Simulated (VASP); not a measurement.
# CoSi: structure and properties in VASP, part 2 of 2

What structure and properties does PBEsol + D3(BJ) + U give CoSi, and how near are they to the measured ones? The start is a computed cell from the Materials Project.

VASP 6.6.1; PBEsol with D3(BJ), DFT+U (Co d 4 eV), spin-polarised from a ferromagnetic start; plane waves and PAW (Co, Si).

Still holding for the runs below: A U on the itinerant d states of such a compound is hard to justify; it moves the bands at the Fermi level.

So far. Step 5 (Band structure (PBEsol + D3(BJ) + U)): Of the bands kept, 4 cross the Fermi level on this path. Step 6 (Total and projected DOS (PBEsol + D3(BJ) + U)): The finer mesh and the other smearing move the Fermi level by -0.01 eV from the 5×5×5 run, a small shift, which tests the Fermi level alone. Of the states within 0.3 eV of the Fermi level, the largest shares in the PAW spheres are Co d 81 %. The relaxed cell has a = 4.284 Å (conventional setting).

**7. Vibrations at Γ (PBEsol + D3(BJ) + U) (continued)**

The magnetic state follows from one typed start and may not be the lowest. The last energy, forces, stress and levels in OUTCAR belong to the last displaced cell, not to the cell of POSCAR.

This step gave:

* bands: 43
* pressure of the cell: 0.005268 GPa
* largest force of the cell: 0.001984 eV/Å

Modes at Γ, with each element's share of the kinetic energy:

```tsv
mode	frequency (cm⁻¹)	symmetry	Co %	Si %
1	0.0	acoustic	68	32
2	0.0	acoustic	68	32
3	0.0	acoustic	68	32
4	226.9	A	100	0
5	235.6	E	70	30
6	235.6	E	70	30
7	248.4	T	79	21
8	248.4	T	79	21
9	248.4	T	79	21
10	270.0	T	92	8
11	270.0	T	92	8
12	270.0	T	92	8
13	349.2	T	35	65
14	349.2	T	35	65
15	349.2	T	35	65
16	355.6	E	30	70
17	355.6	E	30	70
18	394.6	A	0	100
19	402.0	T	13	87
20	402.0	T	13	87
21	402.0	T	13	87
22	469.6	T	14	86
23	469.6	T	14	86
24	469.6	T	14	86
```

Displacements in mode 4 (226.9 cm⁻¹), the largest set to 1:
```
Co1 -1.00  1.00 -1.00
Co2  1.00 -1.00 -1.00
Co3 -1.00 -1.00  1.00
Co4  1.00  1.00  1.00
Si5 -0.05  0.05 -0.05
Si6  0.05 -0.05 -0.05
Si7 -0.05 -0.05  0.05
Si8  0.05  0.05  0.05
```

Displacements in mode 5 (235.6 cm⁻¹), the largest set to 1:
```
Co1 -0.17  0.82  0.99
Co2  0.17 -0.82  0.99
Co3 -0.17 -0.82 -0.99
Co4  0.17  0.82 -0.99
Si5  0.44 -0.56 -1.00
Si6 -0.44  0.56 -1.00
Si7  0.44  0.56  1.00
Si8 -0.44 -0.56  1.00
```

The three acoustic modes come out at zero, and all others are real. By the characters of their eigenvectors the optical modes sort into (cm⁻¹) Raman active: A 227, E 236, T 248, T 270, T 349, E 356, A 395, T 402, T 470; infrared active: T 248, T 270, T 349, T 402, T 470.

**8. Independent-particle dielectric function (PBEsol + D3(BJ) + U)**

LOPTICS sums transitions from filled to empty bands. NBANDS is raised for it.

The input, INCAR:

```
SYSTEM = CoSi
PREC = Accurate
ENCUT = 400
EDIFF = 1E-06
NELM = 100
ISMEAR = 0
SIGMA = 0.05
LREAL = .FALSE.
ALGO = Normal
GGA = PS
IVDW = 12
NBANDS = 90
ISPIN = 2
MAGMOM = 2 2 2 2 0 0 0 0
LDAU = .TRUE.
LDAUTYPE = 2
LDAUL = 2 -1
LDAUU = 4 0
LDAUJ = 0 0
LDAUPRINT = 1
LASPH = .TRUE.
LMAXMIX = 4
LORBIT = 11
LWAVE = .FALSE.
LCHARG = .FALSE.
KPAR = 4
LOPTICS = .TRUE.
NEDOS = 1500
CSHIFT = 0.1
```

The input, POSCAR:

```
CoSi
1.0
    4.2837362901      0.0000000000      0.0000000000
    0.0000000000      4.2837362901      0.0000000000
    0.0000000000      0.0000000000      4.2837362901
Co Si
4 4
Direct
    0.8538424747      0.6461575253      0.3538424747
    0.6461575253      0.3538424747      0.8538424747
    0.3538424747      0.8538424747      0.6461575253
    0.1461575253      0.1461575253      0.1461575253
    0.1567127498      0.3432872502      0.6567127498
    0.3432872502      0.6567127498      0.1567127498
    0.6567127498      0.1567127498      0.3432872502
    0.8432872502      0.8432872502      0.8432872502
```

The input, KPOINTS:

```
Automatic mesh
0
Gamma
7 7 7
0 0 0
```

PAW data sets: Co and Si (PBE family, release 64).

The run is started by

```bash
> mpirun -np 4 vasp_std
```

Run time: 64 s. Hardware: 4 MPI ranks of Intel Xeon Platinum 8259CL at 2.50GHz (Skylake/Cascade Lake), shared host; peak memory 1.6 GiB.

These are independent-particle spectra without excitons or local fields, and fine structure depends on the mesh and on CSHIFT. The intraband (Drude) part is not in this spectrum.

Numbers from this step:

* bands: 90
* free energy (TOTEN): -49.70 eV
* Fermi energy: 13.19 eV
* pressure: 0.04521 GPa

Table of imaginary dielectric function, xx by photon energy; read off at these points:

```tsv
photon energy (eV)	imaginary dielectric function, xx
0.00	0
0.50	29.4
0.60	37.5
0.86	38.6
1.00	33.0
1.50	12.8
2.00	14.9
2.50	15.6
2.75	17.7
3.00	14.5
3.50	11.4
4.00	11.2
4.50	11.5
5.00	11.3
5.50	11.6
5.92	14.0
6.00	13.8
6.50	10.9
7.00	13.5
7.50	10.9
8.00	10.1
8.50	8.33
9.00	6.30
9.50	6.20
10.00	5.19
10.50	4.06
11.00	3.49
11.50	3.25
12.00	3.00
12.50	2.65
13.00	2.30
13.50	2.19
14.00	2.02
14.50	1.78
15.00	1.51
15.50	1.38
16.00	1.23
16.50	1.06
17.00	0.950
17.50	0.899
18.00	0.844
18.50	0.742
19.00	0.690
19.50	0.650
20.00	0.612
20.50	0.564
21.00	0.509
21.50	0.470
22.00	0.410
22.50	0.419
23.00	0.408
23.50	0.402
24.00	0.413
24.50	0.409
```

The real dielectric function, xx by photon energy:

```tsv
photon energy (eV)	real dielectric function, xx
0.0	49.8
0.5	50.7
1.0	11.2
1.5	9.69
2.0	13.1
2.5	10.3
3.0	5.98
3.5	5.41
4.0	5.87
4.5	6.09
5.0	4.96
5.5	5.53
6.0	2.35
6.5	2.43
7.0	0.493
7.5	-1.53
8.0	-2.93
8.5	-3.63
9.0	-3.66
9.5	-3.66
10.0	-3.76
10.5	-3.33
11.0	-3.01
11.5	-2.72
12.0	-2.54
12.5	-2.40
13.0	-2.08
13.5	-1.87
14.0	-1.78
14.5	-1.72
15.0	-1.75
15.5	-1.53
16.0	-1.28
16.5	-1.20
17.0	-1.13
17.5	-0.922
18.0	-0.903
18.5	-0.766
19.0	-0.648
19.5	-0.557
20.0	-0.494
20.5	-0.452
21.0	-0.391
21.5	-0.275
22.0	-0.204
22.5	-0.141
23.0	-0.0897
23.5	-0.0241
24.0	-0.0174
24.5	0.0278
```

**9. What came out**

```yaml
relaxed_volume: 9.826 Å³/atom
relaxed_conventional_cell_a_b_c: 4.284, 4.284, 4.284 Å
space_group_after_relaxing_within_0p02_a: P2_13 (No. 198)
moment_of_the_cell_7x7x7_mesh: 0 μB
band_gap: none, a metal
dos_at_the_fermi_level: 0.0961 states/eV/cell
highest_zone_centre_mode: 470 cm⁻¹
```

In words: With PBEsol + D3(BJ) + U, CoSi relaxes to 9.826 Å³/atom in space group P2_13, comes out as a metal and loses the moments it was started with. Band structure (PBEsol + D3(BJ) + U): Of the bands kept, 4 cross the Fermi level on this path. Vibrations at Γ (PBEsol + D3(BJ) + U): The highest mode in this list at Γ, 469.6 cm⁻¹, is mostly motion of Si (86 % of the kinetic energy). Only the typed magnetic starts were tried, so the magnetic ground state may differ and with it the other results. Modes at Γ alone can't show that the crystal is stable at other wave vectors. In such a metal, moments, volume and the states at the Fermi level hinge on the chosen U. No search among competing phases was made, and a listed structure need not be the one stable at ambient conditions. All values are for a static lattice at zero temperature.

Comparison with the measured values:

| quantity | measured | PBEsol with D3(BJ), DFT+U |
| --- | --- | --- |
| lattice constant a (Å) | 4.445 | 4.284 (-3.6 %) |

Measured values from arxiv:2111.02189 (2021).

How well it matches: The lattice constant a is off by -3.6 %. The magnetic state of these runs (no moments) need not be that of the sample, so the match is not graded. Zero-point motion and thermal expansion (measured at up to 300 K) are not in the computed lattice constants.

[Lines on the potential files, build, host, timing and source positions are cut from VASP's logs without a mark.]

[Logs are printed without paths, hosts, clocks, repeated set-up lines and the standing remarks that a program may print on its own settings, such as how far it seeks lower states.]

[Hosts, paths, dates, database ids (printed as entryN), source tags and the programs' standing remarks are cut or masked in the printed files.]

[A measured line is paired with the nearest computed mode of its activity, which favours agreement.]

[In band tables of VASP the shares of atoms and orbitals are scaled to a sum of 1 inside the atoms' spheres.]
